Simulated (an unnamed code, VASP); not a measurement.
## Te2Au: VASP beside the unnamed code

Wanted: the spread between two codes on one cell, functional and k mesh. The structure shown comes from an earlier run, which isn't shown and may have moved the atoms alone.

Method: plane waves, with VASP 6.6.1 beside it; LDA, in the unnamed code.

### Step 1. Set-up

It takes space group P-3m1 (No. 164, trigonal). The conventional cell has a = 4.160 Å, b = 4.160 Å, c = 5.532 Å, α = 90.00°, β = 90.00°, γ = 120.00°. Te has 3 Au at 2.85 Å nearest. Au has 6 Te at 2.85 Å nearest. Farther neighbours and most contacts between anions are not listed. That group holds within 0.01 Å; judged at 0.001 Å it is C2/m (No. 12).

### Step 2. The unnamed code: elastic constants, LDA

The unnamed code runs on its default PAW (the set named soft_2) files.

Elastic constants are differences of stresses under small strains, so they test the stress and the mesh.

Input file input.yaml:

```yaml
crystal:
  lattice:
    - [3.6002748955, -2.0810904686, -0.001086664]
    - [3.6002748955, 2.0810904686, -0.001086664]
    - [-0.0048970871, 0.0, 5.5315744696]
  atoms:
    - { symbol: Te, position: [0.6668197642, 0.6668197642, 0.2773981429] }
    - { symbol: Te, position: [0.3331802358, 0.3331802358, 0.7226018571] }
    - { symbol: Au, position: [0.0, 0.0, 0.0] }
kpoints:
  mp_grid: { grid: [8, 8, 6] }
hamiltonian:
  xc: lda
scf:
  occupations: { method: fermi_dirac, width: 1.0 }
output:
  forces: true
  stress: true
  eigenvalues: true
elastic:
  mode: relaxed_ion
  stencil: two_point
  amplitude: 0.01
```

Run with:

```bash
$ dft run input.yaml --threads 4 --pin off --max-ram 16384MiB --backend cpu --events-out ev --progress --plain --runs-dir out
```

Numbers of over 12 decimals in the logs are rounded to 6 here.

The log of the run:

```text
band count auto-derived: 56 (N_el = 51.0; filled up to band 26; 31 by the electrons, moments and atoms)
Engine: dft, x86_64-unknown-linux-gnu
Pseudopotentials: kind: paw
Pseudopotential: Te, paw, valence charge 16, recommended cutoff 420 eV (normal), Te.paw
Pseudopotential: Au, paw, valence charge 19, recommended cutoff 420 eV (normal), Au.paw
Functional definition: SPW92
  exchange = slater_x
  correlation = pw_c
Crystal: 3 atoms, lattice volume = 82.891 Å³
Basis set: ecut = 420 eV, 1605 PW (Γ)
Bands: 56, of which v1, the nominal top of the filled ones, is band 26 counted from 1 (25 counted from 0)
Symmetry: 4 space group operations
Space group: C2/m (ITA 12), of the structure as read, at distance tolerance 4.4e-5 Å
k-points: 114 of 384
Non-local potential: Te, projectors of the file, l = 0: 2, l = 1: 2, l = 2: 2, l = 3: 2
Non-local potential: Au, projectors of the file, l = 0: 3, l = 1: 2, l = 2: 2, l = 3: 1
PAW form: soft (Blöchl's): semilocal exchange-correlation on the pseudo side does not see the compensation charge
PAW frozen core: Te, regenerated for the run's functional, and the local potential with it (the file was generated under x = pbe(κ = 0.804, μ = 0.219515), c = pbe(β = 0.066725))
PAW frozen core: Au, regenerated for the run's functional, and the local potential with it (the file was generated under x = pbe(κ = 0.804, μ = 0.219515), c = pbe(β = 0.066725))
PAW one-centre angular grid: Te, 590 points (default); XC on 64 Gauss nodes
PAW one-centre angular grid: Au, 590 points (default); XC on 64 Gauss nodes
Initial density: superposition of atomic densities (neutral atoms: chi_scale 0, normalization atom), corrected by the library's trained network
Initial wavefunctions: pseudopotential atomic-orbital guess
Functional: x = slater, c = lda
SCF iter   1: F=—  HF=-26522.285347 eV  |F-HF|=—  |Δ(HF+E_count)|=         —  Δρ=8.04e-3  dr2=5.25e-2  ethr=1.77e-3  ⟨swp⟩=9.0  Hψ=32600  notcnv=0
preconditioner: auto → LDOS  [metal: Δε(μ)=0.034 eV  Ē_g=19.260 eV  σ=1.000 eV  W_gap=0.01  n_scr=22 (ndim 8)  ℏωp=19.6 eV  f_vac=0.020  D(μ)=1.69/eV (n_scr^D=8)  β→1.0]
SCF iter   2: F=—  HF=-26522.272963 eV  |F-HF|=—  |Δ(HF+E_count)|=   1.24e-2  Δρ=1.30e-3  dr2=1.13e-3  ethr=1.03e-4  ⟨swp⟩=1.4  Hψ=7886  notcnv=0
SCF iter   3: F=—  HF=-26522.272767 eV  |F-HF|=—  |Δ(HF+E_count)|=   1.96e-4  Δρ=8.23e-4  dr2=7.34e-4  ethr=2.21e-6  ⟨swp⟩=2.1  Hψ=9213  notcnv=0
SCF iter   4: F=—  HF=-26522.272497 eV  |F-HF|=—  |Δ(HF+E_count)|=   2.71e-4  Δρ=1.38e-4  dr2=1.34e-5  ethr=1.44e-6  ⟨swp⟩=2.0  Hψ=7786  notcnv=0
SCF iter   5: F=—  HF=-26522.272488 eV  |F-HF|=—  |Δ(HF+E_count)|=   8.33e-6  Δρ=2.94e-5  dr2=7.58e-7  ethr=2.64e-8  ⟨swp⟩=2.0  Hψ=9733  notcnv=0
SCF iter   6: F=—  HF=-26522.272488 eV  |F-HF|=—  |Δ(HF+E_count)|=   2.52e-7  Δρ=6.84e-6  dr2=3.28e-8  ethr=1.49e-9  ⟨swp⟩=2.0  Hψ=8777  notcnv=0
SCF iter   7: F=—  HF=-26522.272488 eV  |F-HF|=—  |Δ(HF+E_count)|=   2.92e-9  Δρ=1.29e-6  dr2=8.46e-10  ethr=6.43e-11  ⟨swp⟩=2.1  Hψ=8591  notcnv=0
SCF iter   8: F=—  HF=-26522.272488 eV  |F-HF|=—  |Δ(HF+E_count)|=  1.49e-10  Δρ=1.71e-7  dr2=2.27e-11  ethr=1.66e-12  ⟨swp⟩=2.7  Hψ=9842  notcnv=0
SCF iter   9: F=—  HF=-26522.272488 eV  |F-HF|=—  |Δ(HF+E_count)|=  3.64e-12  Δρ=2.57e-8  dr2=3.70e-13  ethr=4.44e-14 (applied; sched 1.00e-12)  ⟨swp⟩=2.4  Hψ=8810  notcnv=0
SCF iter  10: F=-26522.272488 eV  HF=-26522.272488 eV  |F-HF|=3.64e-12  |Δ(HF+E_count)|=  3.64e-12  Δρ=5.17e-9  dr2=1.41e-14  ethr=1.00e-12  ⟨swp⟩=7.1  Hψ=22070  notcnv=0
SCF 1 converged in 10 iterations: F = -26522.272488 eV  dr2 = 1.41e-14
  greatest PAW one-centre occupation: 1.003 electrons in one spin orbital (limit 2), on the Au atom at site 2 (counted from 0), in its partial waves of l = 0
relax step   1: F+E_penalty+E_count = -26522.27248805 eV  Δ(F+E_penalty+E_count) = +0.000e0 eV  max|allowed force component| = 2.848e-3 eV/Å  Δτ_max = 0.0000 Å  (10 SCF iters, accepted)
Initial density: handed on by an earlier stage of this run
Initial wavefunctions: pseudopotential atomic-orbital guess (no wavefunctions were taken with the density)
iter 1 solved again at ethr=5.30e-5 eV; its pass at ethr=3.10e-3 eV (dr2=2.70e-2 eV) is discarded
SCF iter   1: F=—  HF=-26522.281181 eV  |F-HF|=—  |Δ(HF+E_count)|=         —  Δρ=4.95e-3  dr2=2.86e-2  ethr=5.30e-5  ⟨swp⟩=2.0  Hψ=40843  notcnv=0
preconditioner: auto → LDOS  [metal: Δε(μ)=0.041 eV  Ē_g=19.326 eV  σ=1.000 eV  W_gap=0.01  n_scr=22 (ndim 8)  ℏωp=19.6 eV  f_vac=0.015  D(μ)=1.67/eV (n_scr^D=8)  β→1.0]
SCF iter   2: F=—  HF=-26522.284034 eV  |F-HF|=—  |Δ(HF+E_count)|=   2.85e-3  Δρ=5.46e-3  dr2=3.37e-2  ethr=5.30e-5  ⟨swp⟩=2.0  Hψ=9089  notcnv=0
SCF iter   3: F=—  HF=-26522.272818 eV  |F-HF|=—  |Δ(HF+E_count)|=   1.12e-2  Δρ=9.38e-4  dr2=9.06e-4  ethr=5.30e-5  ⟨swp⟩=2.0  Hψ=7775  notcnv=0
[...]
SCF iter   3: F=—  HF=-26522.272055 eV  |F-HF|=—  |Δ(HF+E_count)|=   1.51e-9  Δρ=2.71e-7  dr2=6.11e-11  ethr=9.03e-12  ⟨swp⟩=2.9  Hψ=15195  notcnv=0
SCF iter   4: F=—  HF=-26522.272055 eV  |F-HF|=—  |Δ(HF+E_count)|=  7.28e-12  Δρ=4.76e-8  dr2=1.51e-12  ethr=1.20e-13 (applied; sched 1.00e-12)  ⟨swp⟩=2.0  Hψ=16571  notcnv=0
[...]
Internal energy: -26516.688534 eV  (E = F + TS)
E sigma→0 (E₀):  -26519.480512 eV
Entropy (-TS):   -5.583956 eV (-1861.319 meV/atom)
Fermi energy:    11.302572 eV
--- Per-component energies (eV) ---
  E_band       = -843.404526
  E_kinetic    = 968.594236
  E_local      = -4930.400762  (includes V_loc(G=0)·N_el)
  E_nonlocal   = -529.445340
  E_hartree    = 2631.498537
  E_xc         = -473.668616
  E_vxc        = -483.724691  (∫ρ·V_xc dr)
  E_paw        = -18442.786503  (= ΣΔE_a)
  E_vpaw       = -1131.425867  (= ΣTr[D̂ρ^β])
  E_aug_tail   = 0.000823  (compensation charges beyond the density's cutoff)
  E_ewald      = -5742.360949
  E_core_change = 1.880040  (= ΣΔE_core)
  E_smearing   = -5.583956  (= −TS)
  E_closure    = 0.000000  (closes the sum)
  Σ components = -26522.272490   (vs F -26522.272490, Δ=0.00e0)
--- Forces (eV/Å), atoms counted from 1 ---
  atom   1  Te    -0.00000343    -0.00000000    -0.00000120
  atom   2  Te     0.00000343     0.00000000     0.00000120
  atom   3  Au     0.00000000     0.00000000     0.00000000
  max |Σ_I F_I| component: 4.24e-22 eV/Å
--- Stress (GPa, compression-positive) ---
        0.005756      -0.000000       0.009102
       -0.000000      -0.014441       0.000000
        0.009102       0.000000       0.017956
  P = ⅓ Tr σ = 0.0031 GPa (0.031 kbar)
--- Band table (eV; the first three rows and the last of 114) ---
  k-point 0: bands = [... 22 lower, 10.9061, 10.9105, 11.3174, 11.3251, 12.3254, 13.9293, 14.4164, 17.1023, ... 26 higher]
  k-point 1: bands = [... 22 lower, 10.5816, 10.5912, 11.5535, 11.7198, 11.7219, 14.2167, 14.8849, 16.8971, ... 26 higher]
  k-point 2: bands = [... 22 lower, 10.2239, 10.2619, 10.2750, 12.2206, 12.2233, 14.7636, 15.5641, 16.4755, ... 26 higher]
  k-point 113: bands = [... 22 lower, 7.0897, 9.5531, 10.4478, 10.7118, 11.5122, 14.2740, 15.5468, 16.9493, ... 26 higher]
--- Elastic constants: 6 strain directions × 2 members + reference (group order 4) ---
  dense FFT box of the reference and of every strained cell: 30×30×40
  strains applied: 11, 22, 33, 23, 13, 12; error gains: componentwise 1.00 (the most a stress slope's error grows in a printed constant), spectral 1.00 (1 for all six strains in a standard setting)
  reference relaxed by the batch: 5 steps; max|allowed force component| 2.85e-3 eV/Å at the deck's positions, 3.43e-6 at the last accepted step, 3.43e-6 by the solve of record
  largest displacement 7.7e-4 Å; the constants are those of the deck's cell at these positions:
  atoms:
    - { symbol: Te, position: [0.666740, 0.666740, 0.277304] }
    - { symbol: Te, position: [0.333260, 0.333260, 0.722696] }
    - { symbol: Au, position: [0, 0, 0] }
  C = ∂σ_k/∂η_j (tension-positive GPa; Voigt order 11 22 33 23 13 12):
        66.656     33.075     32.813     -0.000     -8.358     -0.000
        33.053     66.800     32.870     -0.000      8.351      0.000
        32.852     32.926     41.863     -0.000      0.084      0.000
         0.000      0.000      0.000     16.118     -0.000      8.396
        -8.379      8.399      0.101     -0.000     16.020     -0.000
        -0.000      0.000     -0.000      8.397     -0.000     16.881
  reference stress σ⁰ (GPa):     -0.006      0.014     -0.018     -0.000     -0.009      0.000
  C* (energy form; C + prestress term) asymmetry max|C*_kj − C*_jk| = 3.842e-2 GPa — a small one proves nothing (zero by symmetry where the batch's group is 432, −43m or m−3m); a large one is finite-difference/SCF noise where every solve meets its electron count
  moduli (Voigt/Reuss/Hill, GPa): K = 41.43/38.75/40.09   G = 14.91/11.07/12.99   E = 35.17   ν = 0.354
  mechanically stable: yes (min eigenvalue of sym C = 8.09 GPa)
  strain η (Voigt 11):  stress-route row diagonal C_11 = 66.66 GPa, energy-path curvature d²(F+E_count+ΔE)/dδ²/Ω₀ = 66.65 GPa
         δ    σ_11 (GPa)             F (eV)   n_scf  n_hpsi   n_pw
    -1.000e-2      -0.6987      -26522.2706868       2   43337   1618   relax 4 steps, max|allowed force component| 1.24e-6 eV/Å
     1.000e-2       0.6344      -26522.2708386       2   43448   1660   relax 4 steps, max|allowed force component| 1.48e-5 eV/Å
  strain η (Voigt 22):  stress-route row diagonal C_22 = 66.80 GPa, energy-path curvature d²(F+E_count+ΔE)/dδ²/Ω₀ = 66.79 GPa
         δ    σ_22 (GPa)             F (eV)   n_scf  n_hpsi   n_pw
    -1.000e-2      -0.6802      -26522.2707902       2   42487   1624   relax 3 steps, max|allowed force component| 8.54e-6 eV/Å
     1.000e-2       0.6558      -26522.2707317       2   43370   1656   relax 3 steps, max|allowed force component| 3.59e-5 eV/Å
  strain η (Voigt 33):  stress-route row diagonal C_33 = 41.86 GPa, energy-path curvature d²(F+E_count+ΔE)/dδ²/Ω₀ = 41.84 GPa
         δ    σ_33 (GPa)             F (eV)   n_scf  n_hpsi   n_pw
    -1.000e-2      -0.4598      -26522.2712694       2   43522   1620   relax 3 steps, max|allowed force component| 1.45e-5 eV/Å
     1.000e-2       0.3774      -26522.2715380       2   43849   1652   relax 3 steps, max|allowed force component| 3.24e-5 eV/Å
  strain η (Voigt 23):  stress-route row diagonal C_44 = 16.12 GPa, energy-path curvature d²(F+E_count+ΔE)/dδ²/Ω₀ = 16.11 GPa
         δ    σ_23 (GPa)             F (eV)   n_scf  n_hpsi   n_pw
    -1.000e-2      -0.1612      -26522.2720731       2   74626   1638   relax 3 steps, max|allowed force component| 7.41e-6 eV/Å
     1.000e-2       0.1612      -26522.2720731       2   73682   1638   relax 4 steps, max|allowed force component| 5.11e-6 eV/Å
  strain η (Voigt 13):  stress-route row diagonal C_55 = 16.02 GPa, energy-path curvature d²(F+E_count+ΔE)/dδ²/Ω₀ = 16.02 GPa
         δ    σ_13 (GPa)             F (eV)   n_scf  n_hpsi   n_pw
    -1.000e-2      -0.1651      -26522.2720366       2   43312   1638   relax 3 steps, max|allowed force component| 1.21e-5 eV/Å
     1.000e-2       0.1553      -26522.2721159       2   42937   1638   relax 4 steps, max|allowed force component| 1.62e-6 eV/Å
  strain η (Voigt 12):  stress-route row diagonal C_66 = 16.88 GPa, energy-path curvature d²(F+E_count+ΔE)/dδ²/Ω₀ = 16.89 GPa
         δ    σ_12 (GPa)             F (eV)   n_scf  n_hpsi   n_pw
    -1.000e-2      -0.1688      -26522.2720547       2   72976   1642   relax 3 steps, max|allowed force component| 6.74e-6 eV/Å
     1.000e-2       0.1688      -26522.2720547       2   75097   1642   relax 4 steps, max|allowed force component| 6.66e-6 eV/Å
[key lines of the parts left out:]
SCF converged after 9 iterations
Free energy (F): -26522.272490 eV
```

Wall time 3.4 min (4 threads of AMD EPYC 9R14 (Zen 4), shared host); peak memory 1.1 GiB.

[end of part 1 of 2]

[Lines on the potential files, build, host, timing and source positions are cut from VASP's logs without a mark.]

[Logs are printed without paths, hosts, clocks, repeated set-up lines and the standing remarks that a program may print on its own settings, such as how far it seeks lower states.]

[Hosts, paths, dates, database ids (printed as entryN), source tags and the programs' standing remarks are cut or masked in the printed files.]

[VASP runs that did not converge can be left out without a line of their own.]
